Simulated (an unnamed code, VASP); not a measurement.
**P3N5 (P3N5 (Imm2)): VASP beside the unnamed code**

One calculation is typed for both programs; each brings its own data sets and cutoff. How far apart do they land? The cell is taken from a series of runs on this material, whose earlier steps may have relaxed or scaled it; both programs get it as it stands.

Program: the unnamed code. Level of theory: plane waves, with VASP 6.6.1 beside it; single point at PBE. Results are calculated unless marked as measured.

## 1. Starting point

The cell holds 96 atoms: 36 P and 60 N. Cell: a = 7.839 Å, b = 12.872 Å, c = 8.801 Å, α = 90.0°, β = 90.0°, γ = 90.0°. It derives from P3N5 (Imm2), repeated 3×1×2. As first built, before any earlier steps moved the atoms: P3N5, space group Imm2, measured structure (Crystallography Open Database), 3 x 1 x 2 conventional cells; positions as measured Then every atom was moved at random, 0.02 A r.m.s. a Cartesian component (hydrogen 0.6 of that).

## 2. VASP: single point, PBE

With cell and atoms fixed, the geometry can't cause a difference; cores, projectors, grids and the points listed under the comparison can.

Lines of VASP's logs that name or quote its potential files are left out.

Input file INCAR:

```
SYSTEM = P3N5
PREC = Accurate
ENCUT = 520
EDIFF = 1E-05
NELM = 100
ISMEAR = -1
SIGMA = 0.05
LREAL = Auto
ALGO = Fast
GGA = PE
NBANDS = 307
LORBIT = 11
LWAVE = .FALSE.
LCHARG = .FALSE.
ISIF = 2
```

Input file POSCAR:

```
P3N5
1.0
    7.8393000000      0.0000000000      0.0000000000
    0.0000000000     12.8721000000      0.0000000000
    0.0000000000      0.0000000000      8.8006000000
P N
36 60
Direct
    0.9988100000      0.3202100000      0.2686800000
    0.0021800000      0.6804100000      0.2695800000
    0.1677200000      0.8197600000      0.0212900000
    0.1641700000      0.1818200000      0.0196200000
    0.0026400000      0.0026900000      0.3426100000
    0.1646700000      0.4989900000      0.0888100000
    0.9993500000      0.3185400000      0.7683000000
    0.9944300000      0.6822300000      0.7686400000
    0.1674200000      0.8196000000      0.5224900000
    0.1666100000      0.1792900000      0.5232000000
    0.9991600000      0.9998600000      0.8440700000
    0.1675600000      0.5010600000      0.5956300000
    0.3405500000      0.3174300000      0.2714900000
    0.3309000000      0.6809600000      0.2723200000
    0.4981600000      0.8194000000      0.0233700000
    0.4936200000      0.1810000000      0.0184000000
    0.3334500000      0.0004200000      0.3488100000
    0.4999400000      0.4996400000      0.0949200000
    0.3358400000      0.3166700000      0.7712500000
    0.3324500000      0.6812400000      0.7734500000
    0.4993200000      0.8159900000      0.5215800000
    0.5012200000      0.1792000000      0.5248200000
    0.3280000000      0.9992200000      0.8462700000
    0.5028300000      0.4985700000      0.5963200000
    0.6646800000      0.3216400000      0.2759300000
    0.6661600000      0.6816600000      0.2695100000
    0.8307000000      0.8190600000      0.0203400000
    0.8341500000      0.1813200000      0.0224500000
    0.6663800000      0.9988900000      0.3467000000
    0.8357400000      0.4998200000      0.0957200000
[... 60 atom lines left out ...]
    0.8309200000      0.0015000000      0.7450800000
    0.6680400000      0.4982400000      0.9906200000
    0.6670400000      0.2231300000      0.6413400000
    0.6692100000      0.7741300000      0.6379200000
    0.8334300000      0.7290400000      0.8924300000
    0.8316300000      0.2750800000      0.8914300000
```

Input file KPOINTS:

```
Automatic mesh
0
Gamma
1 1 1
0 0 0
```

The projector-augmented-wave data sets are P and N (PBE family, release 64).

Command:

```sh
$ export OMP_NUM_THREADS=5
$ mpirun -np 1 vasp_gam
```

Numbers of over 12 decimals in the logs are rounded to 6 here.

What it wrote:

```text
[banner, memory and clock lines left out]
running    1 mpi-ranks, on    1 nodes
[...]
Offloading initialized ...    1 GPUs detected
[...]
LDA part: xc-table for (Slater+PW92), standard interpolation
 POSCAR, INCAR and KPOINTS ok, starting setup
[...]
entering main loop
       N       E                     dE             d eps       ncg     rms          rms(c)
DAV:   1     0.441481064633E+04    0.44148E+04   -0.28540E+05   614   0.158E+03
DAV:   2    -0.389422400588E+03   -0.48042E+04   -0.45753E+04   793   0.386E+02
DAV:   3    -0.790762453670E+03   -0.40134E+03   -0.39540E+03   732   0.116E+02
DAV:   4    -0.801347441529E+03   -0.10585E+02   -0.10483E+02   732   0.198E+01
[...]
RMM:  14    -0.703637992732E+03    0.15836E-03   -0.12954E-03   764   0.583E-02    0.101E-01
RMM:  15    -0.703638021484E+03   -0.28753E-04   -0.30551E-04   786   0.263E-02    0.144E-02
RMM:  16    -0.703638020652E+03    0.83211E-06   -0.39494E-05   586   0.109E-02
   1 F= -.70363802E+03 E0= -.70363802E+03  d E =-.129956E-09
```

OUTCAR, selected parts (step 2):

```text
  FREE ENERGIE OF THE ION-ELECTRON SYSTEM (eV)
  ---------------------------------------------------
  free  energy   TOTEN  =      -703.6380206522 eV

  energy  without entropy=     -703.6380206521  energy(sigma->0) =     -703.63802065
```

The run ends at a pressure of 6.13 GPa, with forces up to 3.9 eV/Å.

## 3. The unnamed code: single point, PBE

The unnamed code runs on its default PAW (the set named soft_2) files.

The same cell, functional, mesh and smearing now go to the unnamed code, which takes its cutoff from its data sets.

Input file input.yaml:

```yaml
crystal:
  lattice:
    - [7.8393, 0.0, 0.0]
    - [0.0, 12.8721, 0.0]
    - [0.0, 0.0, 8.8006]
  atoms:
    - { symbol: P, position: [0.99881, 0.32021, 0.26868] }
    - { symbol: P, position: [0.00218, 0.68041, 0.26958] }
    - { symbol: P, position: [0.16772, 0.81976, 0.02129] }
    - { symbol: P, position: [0.16417, 0.18182, 0.01962] }
    - { symbol: P, position: [0.00264, 0.00269, 0.34261] }
    - { symbol: P, position: [0.16467, 0.49899, 0.08881] }
    - { symbol: "N", position: [0.16538, 0.3946, 0.20852] }
    - { symbol: "N", position: [0.16643, 0.6065, 0.21281] }
    - { symbol: "N", position: [0.00025, 0.89467, 0.45687] }
    - { symbol: "N", position: [0.99612, 0.10473, 0.45742] }
    - { symbol: "N", position: [0.16904, 0.99994, 0.23908] }
    - { symbol: "N", position: [0.99641, 0.50384, 0.49418] }
    - { symbol: "N", position: [0.0011, 0.22321, 0.14228] }
    - { symbol: "N", position: [0.0041, 0.77179, 0.14171] }
    - { symbol: "N", position: [0.16869, 0.72593, 0.39125] }
    - { symbol: "N", position: [0.16414, 0.27365, 0.39124] }
    - { symbol: P, position: [0.99935, 0.31854, 0.7683] }
    - { symbol: P, position: [0.99443, 0.68223, 0.76864] }
    - { symbol: P, position: [0.16742, 0.8196, 0.52249] }
    - { symbol: P, position: [0.16661, 0.17929, 0.5232] }
    - { symbol: P, position: [0.99916, 0.99986, 0.84407] }
    - { symbol: P, position: [0.16756, 0.50106, 0.59563] }
    - { symbol: "N", position: [0.1654, 0.39225, 0.7114] }
    - { symbol: "N", position: [0.16734, 0.6062, 0.71164] }
    - { symbol: "N", position: [0.00373, 0.89394, 0.95892] }
    - { symbol: "N", position: [0.00231, 0.1037, 0.96274] }
    - { symbol: "N", position: [0.16614, 0.00021, 0.7424] }
    - { symbol: "N", position: [0.0045, 0.49841, 0.98987] }
    - { symbol: "N", position: [0.99943, 0.22544, 0.64419] }
    - { symbol: "N", position: [0.99963, 0.77302, 0.64146] }
    - { symbol: "N", position: [0.16549, 0.7235, 0.88905] }
    - { symbol: "N", position: [0.16715, 0.2739, 0.89241] }
    - { symbol: P, position: [0.34055, 0.31743, 0.27149] }
    - { symbol: P, position: [0.3309, 0.68096, 0.27232] }
    - { symbol: P, position: [0.49816, 0.8194, 0.02337] }
    - { symbol: P, position: [0.49362, 0.181, 0.0184] }
    - { symbol: P, position: [0.33345, 0.00042, 0.34881] }
    - { symbol: P, position: [0.49994, 0.49964, 0.09492] }
    - { symbol: "N", position: [0.49735, 0.39659, 0.20743] }
    - { symbol: "N", position: [0.49986, 0.60759, 0.21005] }
    - { symbol: "N", position: [0.33029, 0.8946, 0.46506] }
    - { symbol: "N", position: [0.33134, 0.10288, 0.45883] }
    - { symbol: "N", position: [0.49811, 0.99944, 0.24247] }
    - { symbol: "N", position: [0.34095, 0.49974, 0.4917] }
    - { symbol: "N", position: [0.33226, 0.22687, 0.13953] }
    - { symbol: "N", position: [0.33316, 0.7714, 0.1412] }
    - { symbol: "N", position: [0.50055, 0.72477, 0.39459] }
    - { symbol: "N", position: [0.5003, 0.274, 0.38795] }
    - { symbol: P, position: [0.33584, 0.31667, 0.77125] }
    - { symbol: P, position: [0.33245, 0.68124, 0.77345] }
    - { symbol: P, position: [0.49932, 0.81599, 0.52158] }
    - { symbol: P, position: [0.50122, 0.1792, 0.52482] }
    - { symbol: P, position: [0.328, 0.99922, 0.84627] }
    - { symbol: P, position: [0.50283, 0.49857, 0.59632] }
    - { symbol: "N", position: [0.49868, 0.39498, 0.7117] }
    - { symbol: "N", position: [0.50435, 0.60283, 0.71215] }
    - { symbol: "N", position: [0.3292, 0.89408, 0.96126] }
    - { symbol: "N", position: [0.33269, 0.10496, 0.96187] }
    - { symbol: "N", position: [0.50481, 0.99981, 0.74018] }
    - { symbol: "N", position: [0.33481, 0.50056, 0.99694] }
    - { symbol: "N", position: [0.33821, 0.2265, 0.6404] }
    - { symbol: "N", position: [0.33739, 0.76973, 0.63967] }
    - { symbol: "N", position: [0.50482, 0.72541, 0.89496] }
    - { symbol: "N", position: [0.50145, 0.27557, 0.89042] }
    - { symbol: P, position: [0.66468, 0.32164, 0.27593] }
    - { symbol: P, position: [0.66616, 0.68166, 0.26951] }
    - { symbol: P, position: [0.8307, 0.81906, 0.02034] }
    - { symbol: P, position: [0.83415, 0.18132, 0.02245] }
    - { symbol: P, position: [0.66638, 0.99889, 0.3467] }
    - { symbol: P, position: [0.83574, 0.49982, 0.09572] }
    - { symbol: "N", position: [0.83427, 0.39519, 0.21489] }
    - { symbol: "N", position: [0.83287, 0.60554, 0.21152] }
    - { symbol: "N", position: [0.66764, 0.89345, 0.46071] }
    - { symbol: "N", position: [0.66806, 0.10457, 0.45814] }
    - { symbol: "N", position: [0.8333, 0.99954, 0.23881] }
    - { symbol: "N", position: [0.66882, 0.5016, 0.49002] }
    - { symbol: "N", position: [0.66889, 0.22542, 0.14056] }
    - { symbol: "N", position: [0.66521, 0.77828, 0.13981] }
    - { symbol: "N", position: [0.83057, 0.72489, 0.39214] }
    - { symbol: "N", position: [0.83707, 0.27501, 0.39303] }
    - { symbol: P, position: [0.66922, 0.31799, 0.76879] }
    - { symbol: P, position: [0.66883, 0.68045, 0.77514] }
    - { symbol: P, position: [0.83501, 0.81614, 0.51874] }
    - { symbol: P, position: [0.83316, 0.17892, 0.51569] }
    - { symbol: P, position: [0.66489, 0.99794, 0.84449] }
    - { symbol: P, position: [0.82808, 0.50033, 0.59321] }
    - { symbol: "N", position: [0.83433, 0.39544, 0.70981] }
    - { symbol: "N", position: [0.83467, 0.60578, 0.71172] }
    - { symbol: "N", position: [0.66431, 0.89612, 0.95857] }
    - { symbol: "N", position: [0.66431, 0.10497, 0.96273] }
    - { symbol: "N", position: [0.83092, 0.0015, 0.74508] }
    - { symbol: "N", position: [0.66804, 0.49824, 0.99062] }
    - { symbol: "N", position: [0.66704, 0.22313, 0.64134] }
    - { symbol: "N", position: [0.66921, 0.77413, 0.63792] }
    - { symbol: "N", position: [0.83343, 0.72904, 0.89243] }
    - { symbol: "N", position: [0.83163, 0.27508, 0.89143] }
kpoints:
  mp_grid: { grid: [1, 1, 1] }
hamiltonian:
  xc: pbe
scf:
  occupations: { method: fermi_dirac, width: 0.05 }
output:
  forces: true
  eigenvalues: true
  populations: true
  stress: true
```

Command:

```sh
$ dft run input.yaml --threads 4 --pin off --max-ram 8192MiB --backend cpu --events-out ev --progress --plain --runs-dir out
```

What it wrote:

```text
Engine: dft, aarch64-unknown-linux-gnu
Pseudopotentials: kind: paw
Pseudopotential: P, paw, valence charge 5, recommended cutoff 420 eV (normal), P.paw
Pseudopotential: N, paw, valence charge 5, recommended cutoff 420 eV (normal), N.paw
Functional definition: PBE
  parameter kappa = 0.804
  parameter beta = 0.066725
  exchange = pbe_x(kappa = kappa, mu = beta*pi^2/3)
  correlation = pbe_c(beta = beta)
Crystal: 96 atoms, lattice volume = 888.053 Å³
Basis set: ecut = 420 eV, 17309 PW (Γ), exchange–correlation on 108×180×120 points (8 copies of the dense FFT grid, shifted against one another)
Bands: 336, of which v1, the nominal top of the filled ones, is band 240 counted from 1 (239 counted from 0)
Symmetry: 1 space group operations
Space group: P1 (ITA 1), of the structure as read, at distance tolerance 9.6e-5 Å
k-points: 1
Non-local potential: P, projectors of the file, l = 0: 2, l = 1: 2, l = 2: 2
Non-local potential: N, projectors of the file, l = 0: 2, l = 1: 2, l = 2: 1
PAW form: soft (Blöchl's): semilocal exchange-correlation on the pseudo side does not see the compensation charge
PAW one-centre angular grid: P, 110 points (default); XC on 64 Gauss nodes
PAW one-centre angular grid: N, 110 points (default); XC on 64 Gauss nodes
Initial density: superposition of atomic densities (neutral atoms: chi_scale 0, normalization atom), corrected by the library's trained network
Initial wavefunctions: pseudopotential atomic-orbital guess
Functional: x = pbe(κ = 0.804, μ = 0.219515), c = pbe(β = 0.066725)
SCF iter   1: F=—  HF=-50250.474574 eV  |F-HF|=—  |Δ(HF+E_count)|=         —  Δρ=8.63e-3  dr2=3.99e-1  ethr=1.77e-3  ⟨swp⟩=7.0  Hψ=1762  notcnv=0  defer=47
preconditioner: auto → Resta (q_TF=auto, 2.462 Å⁻¹)  ε∞=4.3  [insulator: Δε(μ)=2.612 eV  Ē_g=14.916 eV  σ=0.050 eV  W_gap=1.00  n_scr=218 (ndim 8)  ℏωp=27.3 eV  f_vac=0.000  D(μ)=0.00/eV (n_scr^D=0)  ε∞_Penn≈4.3]
SCF iter   2: F=—  HF=-50250.451751 eV  |F-HF|=—  |Δ(HF+E_count)|=   2.28e-2  Δρ=4.47e-3  dr2=1.06e-1  ethr=8.31e-5  ⟨swp⟩=2.0  Hψ=517  notcnv=0  defer=80
SCF iter   3: F=—  HF=-50250.451263 eV  |F-HF|=—  |Δ(HF+E_count)|=   4.88e-4  Δρ=5.93e-4  dr2=2.94e-3  ethr=2.21e-5  ⟨swp⟩=2.0  Hψ=390  notcnv=0  defer=80
SCF iter   4: F=—  HF=-50250.451965 eV  |F-HF|=—  |Δ(HF+E_count)|=   7.02e-4  Δρ=1.65e-4  dr2=2.95e-4  ethr=6.13e-7  ⟨swp⟩=2.0  Hψ=474  notcnv=0  defer=80
SCF iter   5: F=—  HF=-50250.452097 eV  |F-HF|=—  |Δ(HF+E_count)|=   1.32e-4  Δρ=3.22e-5  dr2=1.48e-5  ethr=6.15e-8  ⟨swp⟩=2.0  Hψ=377  notcnv=0  defer=80
SCF iter   6: F=—  HF=-50250.452412 eV  |F-HF|=—  |Δ(HF+E_count)|=   3.14e-4  Δρ=1.03e-5  dr2=9.81e-7  ethr=3.09e-9  ⟨swp⟩=2.0  Hψ=492  notcnv=0  defer=80
SCF iter   7: F=-50250.452412 eV  HF=-50250.452412 eV  |F-HF|=1.74e-8  |Δ(HF+E_count)|=   3.58e-7  Δρ=3.22e-6  dr2=8.55e-8  ethr=2.08e-11  ⟨swp⟩=22.0  Hψ=2393  notcnv=0
SCF 1 converged in 7 iterations: F = -50250.452412 eV  dr2 = 8.55e-8
  greatest PAW one-centre occupation: 0.815 electrons in one spin orbital (limit 2), on the N atom at site 75 (counted from 0), in its partial waves of l = 0
SCF converged after 7 iterations
Free energy (F): -50250.452412 eV
Harris-Foulkes:  -50250.452412 eV  (|F-HF|=1.74e-8)
Internal energy: -50250.452412 eV  (E = F + TS)
E sigma→0 (E₀):  -50250.452412 eV
Fermi energy:    11.569388 eV
--- Per-component energies (eV) ---
  E_band       = 763.620575
  E_kinetic    = 10979.231337
  E_local      = -15625.169930  (includes V_loc(G=0)·N_el)
  E_nonlocal   = 3838.081595
  E_hartree    = 4985.107402
  E_xc         = -5952.655005
  E_vxc        = -6951.448777  (∫ρ·V_xc dr)
  E_paw        = -28153.268669  (= ΣΔE_a)
  E_vpaw       = -1447.300854  (= ΣTr[D̂ρ^β])
  E_aug_tail   = 0.006334  (compensation charges beyond the density's cutoff)
  E_ewald      = -20321.785476
  E_smearing   = -0.000000  (= −TS)
  E_closure    = 0.000000  (closes the sum)
  Σ components = -50250.452412   (vs F -50250.452412, Δ=0.00e0)
--- Forces (eV/Å), atoms counted from 1 ---
  atom   1  P      1.24787386    -1.77691127     2.27377364
  atom   2  P     -0.43182854     1.16636273     2.60893762
  atom   3  P     -0.79435518    -2.60053102     1.74998299
  atom   4  P      0.36199716     0.57726893     2.39956729
  atom   5  P     -1.20208738    -1.55897270    -0.94598235
  atom   6  P      1.89905525     0.16032701     3.04096994
  atom   7  N      0.40720511     1.12262403    -0.51946697
  atom   8  N     -0.05338177    -2.83377635    -1.56480889
  atom   9  N      0.18112539     0.85098121    -0.02124614
  atom  10  N      1.09699385    -0.76527292     0.11238427
  atom  11  N      0.12899865     0.19311220     1.37316996
  atom  12  N      1.24925805    -0.24319449     0.77146735
  atom  13  N     -0.46216129    -0.69594326    -1.35808809
  atom  14  N     -1.03813814     2.39875008    -2.35739841
  atom  15  N     -0.44228959    -1.07230966    -0.96335717
[...]
atom  39  N      1.00848306     0.36018474     0.42881091
  atom  40  N      0.23371693    -2.09853408    -0.99320408
  atom  41  N      0.83075177     1.53263290    -0.72016048
  atom  42  N      0.42975329     0.36010198     0.75819262
  atom  43  N      0.33280641    -0.05648589     1.34167002
  atom  44  N     -2.40905242    -0.03821187     0.96263875
  atom  45  N      0.22879001    -1.58122958    -1.57711061
  atom  46  N      0.19740627     2.37705059    -2.16568864
  atom  47  N     -0.23876403    -1.86449816    -2.73747844
[...]
atom  89  N      0.13409657     0.49943534    -0.10891391
  atom  90  N      0.04809984    -1.44722494    -1.04241147
  atom  91  N      1.03218292    -0.19536636     0.15508455
  atom  92  N      0.16994064     0.12294100     1.37486722
  atom  93  N      0.04586645    -1.11619621    -1.74039684
  atom  94  N     -0.24115813     0.35951165    -0.03983855
  atom  95  N     -0.12271723    -2.54333205    -2.46763593
  atom  96  N      0.62819989     1.26397306    -1.63222398
  max |Σ_I F_I| component: 7.16e-5 eV/Å
--- Stress (GPa, compression-positive) ---
       13.385035       0.371633       1.390881
        0.371633       7.488172       0.422649
        1.390879       0.422648       1.971901
  P = ⅓ Tr σ = 7.6150 GPa (76.150 kbar)
--- Band table (eV) ---
  k-point 0: bands = [... 236 lower, 9.6506, 9.7780, 9.9022, 10.2975, 12.8435, 13.0266, 13.0613, 13.0909, ... 92 higher]
--- Löwdin populations: 96 sites ---
  site symbol       q [e]
     0      P      3.2135
     1      P      3.2117
     2      P      3.2207
     3      P      3.2031
     4      P      3.1980
     5      P      3.1701
     6      N      5.9001
     7      N      5.9003
     8      N      5.9027
     9      N      5.8987
    10      N      5.9231
    11      N      5.9395
    12      N      5.8922
    13      N      5.9014
    14      N      5.8966
    15      N      5.8942
    16      P      3.2081
    17      P      3.1997
    18      P      3.2311
    19      P      3.2550
    20      P      3.1801
    21      P      3.2290
    22      N      5.8909
    23      N      5.8962
[...]
88      N      5.9049
    89      N      5.8978
    90      N      5.9440
    91      N      5.9245
    92      N      5.8890
    93      N      5.8944
    94      N      5.9066
    95      N      5.8910
  spilling = 0.021186 (of n_electrons = 480.000000)
```

Elapsed: 11 s, on 4 threads of Arm Neoverse V2, shared host; peak memory 1.1 GiB.

The run ends at a pressure of 7.62 GPa, with forces up to 3.9 eV/Å.

## 4. Side by side

Known differences besides the PAW data sets themselves: the cutoff is 420 eV in the unnamed code and 520 eV in VASP (PREC = Accurate, projectors in real space); VASP leaves aspherical gradient terms in its spheres out (LASPH is not set), the unnamed code keeps them. Total energies have different zeros and are not compared.

The two programs side by side:

```
              quantity  unnamed  VASP  difference
        pressure (GPa)    7.62   6.13       +1.48
gap on the k mesh (eV)   2.546  2.517      +0.029
```

Forces on 10 of the 96 atoms, picked by the larger force of the two programs (eV/Å; atoms numbered as in POSCAR):

```
atom         unnamed x, y, z            VASP x, y, z
  P6     1.899, 0.160, 3.041     1.891, 0.156, 2.972
  P8     2.135, 0.389, 2.605     2.121, 0.406, 2.584
 P13   -3.188, -0.333, 1.305   -3.155, -0.349, 1.281
 P16     2.529, 1.071, 2.403     2.506, 1.085, 2.377
 N44   -1.038, 2.399, -2.357   -1.035, 2.371, -2.365
 N53   0.229, -2.755, -2.723   0.232, -2.719, -2.731
 N54    0.167, 2.304, -2.393    0.162, 2.276, -2.411
 N65  -0.239, -1.865, -2.737  -0.241, -1.831, -2.752
 N71   -3.518, -0.071, 1.004   -3.490, -0.073, 1.138
 N95  -0.123, -2.543, -2.468  -0.125, -2.518, -2.486
```

The forces differ by 33 meV/Å r.m.s., which is 2.6 % of the r.m.s. force of 1.29 eV/Å (both taken over all components).

## 5. Further runs

The difference is large enough to ask for its cause, so further runs change the set-up of one program at a time, as the table lists.

```
                                                         run  difference in pressure (GPa)
                                                    as above                           1.5
VASP with the data sets P_GW and N_GW and a cutoff of 680 eV                         -0.78
 VASP with the data sets P_h and N_h and a cutoff of 1210 eV                          0.75
```

## 6. What came out

```json
{
  "difference in pressure (single point, PBE)": "1.5 GPa",
  "r.m.s. force difference (single point, PBE)": "2.6 % of the r.m.s. force"
}
```

The difference in pressure is 1.5 GPa (single point, PBE), beyond the 1 GPa picked in this series as the mark of a large difference. For single point, PBE: VASP with the data sets P_GW and N_GW and a cutoff of 680 eV turns the difference in pressure from 1.5 to -0.78 GPa, so VASP's own sets bracket the unnamed code's value. How closely two codes agree says nothing of how well the functional describes the real material.

[Lines on the potential files, build, host, timing and source positions are cut from VASP's logs without a mark.]

[Logs are printed without paths, hosts, clocks, repeated set-up lines and the standing remarks that a program may print on its own settings, such as how far it seeks lower states.]

[Hosts, paths, dates, database ids (printed as entryN), source tags and the programs' standing remarks are cut or masked in the printed files.]
